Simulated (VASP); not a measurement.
# SrIr2 (Fd-3m) in VASP: single point with PBE

Aim: the single point of SrIr2 with PBE.

Program: VASP 6.6.1. These are calculated values, not measurements. Logs are shortened: lines on timing, memory, paths and dates and some standing lists are left out, and cuts for length are marked.

### Step 1. The structure

Symmetry: Fd-3m, No. 227, cubic system. The conventional cell has a = 7.746 Å, b = 7.746 Å, c = 7.746 Å, α = 90.00°, β = 90.00°, γ = 90.00°. Sr (site symmetry -43m) is surrounded by 12 Ir at 3.21 Å and 4 Sr at 3.35 Å. Around Ir (site symmetry -3m) lie 6 Ir at 2.74 Å.

### Step 2. Single point, PBE

Input file INCAR:

```
PREC     = Accurate       # precision mode
ENCUT    = 520            # plane-wave cutoff, eV
EDIFF    = 1E-6           # SCF threshold, eV
ISMEAR   = -1             # smearing method
SIGMA    = 0.05           # smearing width, eV
LREAL    = F              # projectors in reciprocal space
LASPH    = T              # aspherical terms in the spheres
NELM     = 100            # most SCF steps
ALGO     = Fast           # electronic algorithm
ISIF     = 2              # what is computed and relaxed
LWAVE    = F              # write WAVECAR
LCHARG   = F              # write CHGCAR
GGA      = PE             # functional
NBANDS   = 37             # bands
```

Input file KPOINTS:

```
regular mesh
0
Gamma
  12 12 12
```

Input file POSCAR:

```
SrIr2
1.0
    0.0000000000      3.8730113302      3.8730113302
    3.8730113302      0.0000000000      3.8730113302
    3.8730113302      3.8730113302      0.0000000000
Sr Ir
2 4
Direct
    0.0000000000      0.0000000000      0.0000000000
    0.2500000000      0.2500000000      0.2500000000
    0.6250000000      0.6250000000      0.6250000000
    0.1250000000      0.6250000000      0.6250000000
    0.6250000000      0.6250000000      0.1250000000
    0.6250000000      0.1250000000      0.6250000000
```

Potentials or basis: VASP PAW PBE potentials, release 64 (Sr_sv, Ir).

On the command line:

```bash
$ cat potpaw_PBE.64/Sr_sv/POTCAR potpaw_PBE.64/Ir/POTCAR > POTCAR
$ mpirun -np 1 vasp_std > vasp.out
```

OUTCAR:

```text
PREC = Accurate
   ENCUT = 520
   EDIFF = 1E-6
   ISMEAR = -1
   LREAL = F
   LASPH = T
   NELM = 100
   ISIF = 2
   GGA = PE

 ion  position               nearest neighbor table
   1  0.000  0.000  0.000-   3 3.21   5 3.21   6 3.21   3 3.21   4 3.21   5 3.21   3 3.21   4 3.21
                             6 3.21   4 3.21   5 3.21   6 3.21   2 3.35   2 3.35   2 3.35   2 3.35
   2  0.250  0.250  0.250-   4 3.21   5 3.21   6 3.21   3 3.21   4 3.21   6 3.21   3 3.21   4 3.21
                             5 3.21   3 3.21   5 3.21   6 3.21   1 3.35   1 3.35   1 3.35   1 3.35
   3  0.625  0.625  0.625-   4 2.74   5 2.74   6 2.74   5 2.74   6 2.74   4 2.74   1 3.21   2 3.21
                             1 3.21   2 3.21   1 3.21   2 3.21
   4  0.125  0.625  0.625-   3 2.74   5 2.74   6 2.74   3 2.74   5 2.74   6 2.74   2 3.21   1 3.21
                             1 3.21   2 3.21   2 3.21   1 3.21
   5  0.625  0.625  0.125-   3 2.74   3 2.74   4 2.74   6 2.74   6 2.74   4 2.74   1 3.21   2 3.21
                             1 3.21   2 3.21   1 3.21   2 3.21
   6  0.625  0.125  0.625-   3 2.74   5 2.74   3 2.74   4 2.74   5 2.74   4 2.74   2 3.21   1 3.21
                             2 3.21   2 3.21   1 3.21   1 3.21

  LATTYP: Found a face centered cubic cell.
 ALAT       =     7.7460226604

  Lattice vectors:

 A1 = (   0.0000000000,   3.8730113302,   3.8730113302)
 A2 = (   3.8730113302,   0.0000000000,   3.8730113302)
 A3 = (   3.8730113302,   3.8730113302,   0.0000000000)

Analysis of symmetry for initial positions (statically):
=====================================================================
 Subroutine PRICEL returns:
 Original cell was already a primitive cell.

 Routine SETGRP: Setting up the symmetry group for a
 face centered cubic supercell.

 Subroutine GETGRP returns: Found 48 space group operations
 (whereof 24 operations were pure point group operations)
 out of a pool of 48 trial point group operations.

The static configuration has the point symmetry T_d .
 The point group associated with its full space group is O_h .

Analysis of symmetry for dynamics (positions and initial velocities):
=====================================================================
 Subroutine PRICEL returns:
 Original cell was already a primitive cell.

 Routine SETGRP: Setting up the symmetry group for a
 face centered cubic supercell.

 Subroutine GETGRP returns: Found 48 space group operations
 (whereof 24 operations were pure point group operations)
 out of a pool of 48 trial point group operations.

The dynamic configuration has the point symmetry T_d .
[... 114 lines left out ...]
   ISIF   =      2    stress and relaxation
   ISYM   =      2    0-nonsym 1-usesym 2-fastsym
   POTIM  = 0.5000    time-step for ionic-motion
   TEBEG  =    0.0;   TEEND  =   0.0 temperature during run
   PSTRESS=    0.0 pullay stress
   NELECT =      56.0000    total number of electrons
   NUPDOWN=      -1.0000    fix difference up-down
   EMIN   =  10.00;   EMAX   =-10.00  energy-range for DOS
   EFERMI =   0.00;   METHOD = LEGACY
   ISMEAR =    -1;   SIGMA  =   0.05  broadening in eV -4-tet -1-fermi 0-gaus
   EFERMI_NEDOS =   21; number of points for ismear=-14 and -15
   IALGO  =     68    algorithm
   IMIX   =      4    mixing-type and parameters
     AMIX     =   0.40;   BMIX     =  1.00
     AMIX_MAG =   1.60;   BMIX_MAG =  1.00
  volume/ion in A,a.u.               =      19.37       130.68
  Fermi-wavevector in a.u.,A,eV,Ry     =   1.283548  2.425554 22.415533  1.647495
  Thomas-Fermi vector in A             =   2.415794
   LORBIT       =      0    0 simple, 1 ext, 2 COOP (PROOUT), +10 PAW based schemes
   GGA     = PE    functional components
   LHFCALC =     F    Hartree Fock is set to
   AEXX    =    0.0000 exact exchange contribution
   IVDW    =     0    specifies the selected vdW correction
   LEPSILON=     F    determine dielectric tensor
   LRPA    =     F    only Hartree local field effects (RPA)
 non-spin polarized calculation
 RMM-DIIS sequential band-by-band and
  energy-cutoff  :      520.00
  volume of cell :      116.19
 maximum number of plane-waves:      3156
 NGX is ok and might be reduce to    42
   NGX = 21   NGY = 21   NGZ = 21

 number of electron      55.9999999 magnetization

 Free energy of the ion-electron system (eV)
  ---------------------------------------------------
  ext. energy  EPLUGINS =         0.00000000
  ---------------------------------------------------
  free energy    TOTEN  =       -40.26879501 eV

  energy without entropy =      -40.21191859  energy(sigma->0) =      -40.24035680

 E-fermi :   5.8498     XC(G=0): -11.7598

 val. band max:        5.8482714604   @ k =  -0.1667   0.2500   0.0833
 cond. band min:       5.8564246546   @ k =   0.3333   0.2500   0.0000
 fundamental gap:      0.0081531942
 Fermi energy:         5.8498468467

 k-point     1 :       0.0000    0.0000    0.0000
  band No.  band energies     occupation
      1     -28.2524      2.00000
      2     -28.0557      2.00000
      3     -10.6233      2.00000
      4     -10.6233      2.00000
      5     -10.6233      2.00000
      6     -10.1154      2.00000
[... 949 lines left out ...]
     36       9.8234      0.00000
     37      10.3864      0.00000

 [... further k-points ...]

------------------------ aborting loop because EDIFF is reached ----------------------------------------

  FORCE on cell =-STRESS in cart. coord.  units (eV):
  Direction    XX          YY          ZZ          XY          YZ          ZX
  --------------------------------------------------------------------------------------
  -------------------------------------------------------------------------------------
  Total        0.2663277      0.2663277      0.2663277     -0.0000000     -0.0000000      0.0000000
  in kB        3.6724056      3.6724056      3.6724056     -0.0000000     -0.0000000      0.0000000
  external PRESSURE =       3.6724056 kB  Pullay stress =       0.0000000 kB

 VOLUME and BASIS-vectors are now :
 -----------------------------------------------------------------------------
  energy-cutoff  :      520.00
  volume of cell :      116.19
      direct lattice vectors                 reciprocal lattice vectors
     0.000000000  3.873011330  3.873011330    -0.129098512  0.129098512  0.129098512
     3.873011330  0.000000000  3.873011330     0.129098512 -0.129098512  0.129098512
     3.873011330  3.873011330  0.000000000     0.129098512  0.129098512 -0.129098512

 POSITION                                       TOTAL-FORCE (eV/Angst)
 -----------------------------------------------------------------------------------
      0.00000      0.00000      0.00000         0.000000      0.000000      0.000000
      1.93651      1.93651      1.93651        -0.000000      0.000000     -0.000000
      4.84126      4.84126      4.84126         0.000000     -0.000000      0.000000
      4.84126      2.90476      2.90476         0.000000     -0.000000      0.000000
      2.90476      2.90476      4.84126         0.000000     -0.000000      0.000000
      2.90476      4.84126      2.90476         0.000000     -0.000000      0.000000
 -----------------------------------------------------------------------------------
    total drift:                                0.000000      0.000000      0.000000

  FREE ENERGIE OF THE ION-ELECTRON SYSTEM (eV)
  ---------------------------------------------------
  free  energy   TOTEN  =       -40.2687950096 eV

  energy  without entropy=      -40.2119185890  energy(sigma->0) =      -40.24035680
```

OSZICAR:

```text
N       E                     dE             d eps       ncg     rms          rms(c)
DAV:   1     0.556417914936E+03    0.55642E+03   -0.25501E+04  5328   0.148E+03
DAV:   2     0.447440659643E+01   -0.55194E+03   -0.53039E+03  5341   0.439E+02
DAV:   3    -0.404521727550E+02   -0.44927E+02   -0.42431E+02  7479   0.114E+02
[... 12 lines left out ...]
RMM:  16    -0.402687843768E+02   -0.12966E-04   -0.13390E-04  8570   0.294E-02    0.335E-03
RMM:  17    -0.402687900890E+02   -0.57122E-05   -0.58909E-05  7800   0.209E-02    0.443E-03
RMM:  18    -0.402687928546E+02   -0.27655E-05   -0.31120E-05  7243   0.151E-02    0.146E-03
RMM:  19    -0.402687943875E+02   -0.15329E-05   -0.16191E-05  6509   0.112E-02    0.106E-03
RMM:  20    -0.402687950096E+02   -0.62219E-06   -0.73352E-06  5946   0.844E-03
   1 F= -.40268795E+02 E0= -.40240357E+02  d E =-.568764E-01
```

stdout:

```text
POSCAR found type information on POSCAR SrIr
 POSCAR found :  2 types and       6 ions
 scaLAPACK will be used
 LDA part: xc-table for (Slater+PW92), standard interpolation
 POSCAR, INCAR and KPOINTS ok, starting setup
 FFT: planning ... GRIDC
 FFT: planning ... GRID_SOFT
 FFT: planning ... GRID
 WAVECAR not read
 entering main loop
WARNING in EDDRMM: call to ZHEGV failed, returncode =   8  4     13
WARNING in EDDRMM: call to ZHEGV failed, returncode =   8  4      9
WARNING in EDDRMM: call to ZHEGV failed, returncode =   8  4     33
WARNING in EDDRMM: call to ZHEGV failed, returncode =   6  3      9
WARNING in EDDRMM: call to ZHEGV failed, returncode =   6  3     12
WARNING in EDDRMM: call to ZHEGV failed, returncode =   6  3     13
WARNING in EDDRMM: call to ZHEGV failed, returncode =   6  3     22
WARNING in EDDRMM: call to ZHEGV failed, returncode =   6  3     27
WARNING in EDDRMM: call to ZHEGV failed, returncode =   6  3     25
WARNING in EDDRMM: call to ZHEGV failed, returncode =   6  3     15
WARNING in EDDRMM: call to ZHEGV failed, returncode =   6  3     13
WARNING in EDDRMM: call to ZHEGV failed, returncode =   6  3     24
WARNING in EDDRMM: call to ZHEGV failed, returncode =   6  3     25
WARNING in EDDRMM: call to ZHEGV failed, returncode =   8  4     13
WARNING in EDDRMM: call to ZHEGV failed, returncode =   6  3     12
WARNING in EDDRMM: call to ZHEGV failed, returncode =   6  3      9
WARNING in EDDRMM: call to ZHEGV failed, returncode =   6  3     32
WARNING in EDDRMM: call to ZHEGV failed, returncode =   6  3     22
WARNING in EDDRMM: call to ZHEGV failed, returncode =   8  4     16
```

Wall time 8.4 min (1 thread of Intel Xeon Platinum 8559C (Emerald Rapids), shared host); peak memory 0.43 GiB.

Results:

```
Free energy            : -40.2688 eV
Pressure               : 0.4 GPa
Band gap on the k mesh : none (metal or under the smearing width)
```

Levels at points of the mesh, in eV from the Fermi level:
| k point | band 24 | band 25 | band 26 | band 27 | band 28 | band 29 | band 30 | band 31 | band 32 | band 33 |
| --- | --- | --- | --- | --- | --- | --- | --- | --- | --- | --- |
| (0.00, 0.00, 0.00) | -0.25 | -0.17 | -0.17 | 0.94 | 0.94 | 1.26 | 1.40 | 1.40 | 1.40 | 2.19 |
| (0.50, 0.00, 0.00) | -1.62 | -0.39 | -0.39 | -0.35 | 0.02 | 0.02 | 1.90 | 2.19 | 2.60 | 2.60 |
| (0.50, 0.50, 0.00) | -1.91 | -1.53 | -1.53 | -0.28 | -0.28 | -0.16 | -0.16 | 1.89 | 1.89 | 3.86 |
